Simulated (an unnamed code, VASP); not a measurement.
**One calculation of SnF4, two programs**

INCAR

```
SYSTEM = SnF4
ALGO = Normal
EDIFF = 1E-6
ENCUT = 520
GGA = PS
ISIF = 2
ISMEAR = 0
LASPH = .True.
LCHARG = .True.
LELF = .True.
LREAL = .False.
LVHAR = .True.
LWAVE = .False.
NBANDS = 29
NELM = 60
PREC = Accurate
SIGMA = 0.05
```

KPOINTS

```
k-points
0
Gamma
  8 8 8
  0 0 0
```

File POSCAR:

```
SnF4
1.0
   -2.0250000000      2.0250000000      3.9650000000
    2.0250000000     -2.0250000000      3.9650000000
    2.0250000000      2.0250000000     -3.9650000000
Sn F
1 4
Direct
    0.0157629256      0.0157629256      0.0000000000
    0.2370000000      0.2370000000      0.0000000000
    0.7630000000      0.7630000000      0.0000000000
    0.5000000000      0.0000000000      0.5000000000
    0.0000000000      0.5000000000      0.5000000000
```

Input for the unnamed code:

```yaml
crystal:
  lattice:
    - [-2.025, 2.025, 3.965]
    - [2.025, -2.025, 3.965]
    - [2.025, 2.025, -3.965]
  atoms:
    - { symbol: Sn, position: [0.0157629256, 0.0157629256, 0.0] }
    - { symbol: F, position: [0.237, 0.237, 0.0] }
    - { symbol: F, position: [0.763, 0.763, 0.0] }
    - { symbol: F, position: [0.5, 0.0, 0.5] }
    - { symbol: F, position: [0.0, 0.5, 0.5] }
basis:
  ecutwfc: 420
kpoints:
  mp_grid: { grid: [8, 8, 8] }
hamiltonian:
  xc: pbesol
scf:
  occupations: { method: gaussian, width: 0.05 }
output:
  forces: true
  stress: true
  eigenvalues: true
```

Change from the starting cell: all Sn atoms moved +0.125 Å, as atom 1 towards its neighbour atom 2 (F) at 1.879 Å.

Alike in both runs: task single point; functional PBEsol; k mesh 8 × 8 × 8; occupations gaussian, width 0.05 eV; no spin polarisation.

|  | VASP | unnamed code |
| --- | --- | --- |
| version | VASP 6.6.1 | unnamed code |
| potentials or method | VASP PAW PBE potentials, release 64 (Sn_d, F), cutoff 520 eV | scalar-relativistic, plane waves, PAW |
| valence electrons in the cell | 42 | 42 |

|  | VASP | unnamed code | unnamed code less VASP |
| --- | --- | --- | --- |
| gap on the k mesh at the Fermi level (eV) | 3.29 | 3.32 | +0.034 |
| least direct gap on the mesh (eV) | 3.43 | 3.46 | +0.029 |
| pressure (GPa) | 7.0 | 6.5 | -0.54 |
| traceless stress, the component that is largest in VASP (GPa) | 6.15 | 5.72 | -0.429 |
| rms of the force components (eV/Å) | 2.087 | 2.054 | -0.0328 |

VASP's potentials were made for PBE, not for PBEsol. Atom by atom the forces differ by 0.062 eV/Å (rms over components).

How long it took:

|  | unnamed code | VASP |
| --- | --- | --- |
| wall time | 4.5 s | not given |
| run on | 1 thread | 1 core |
| processor | not recorded | Intel Xeon Platinum 8259CL (Skylake/Cascade Lake) |
| launch command | `dft run input.yaml --threads 1 --pin off --max-ram 1228MiB --backend cpu --events-out ev --progress --plain --runs-dir out` | `mpirun -np 1 vasp_std > vasp.out` |

Each run was timed once on a host shared with other jobs, which can slow it. A time includes anything else that the run computed. The unnamed code was a development build.
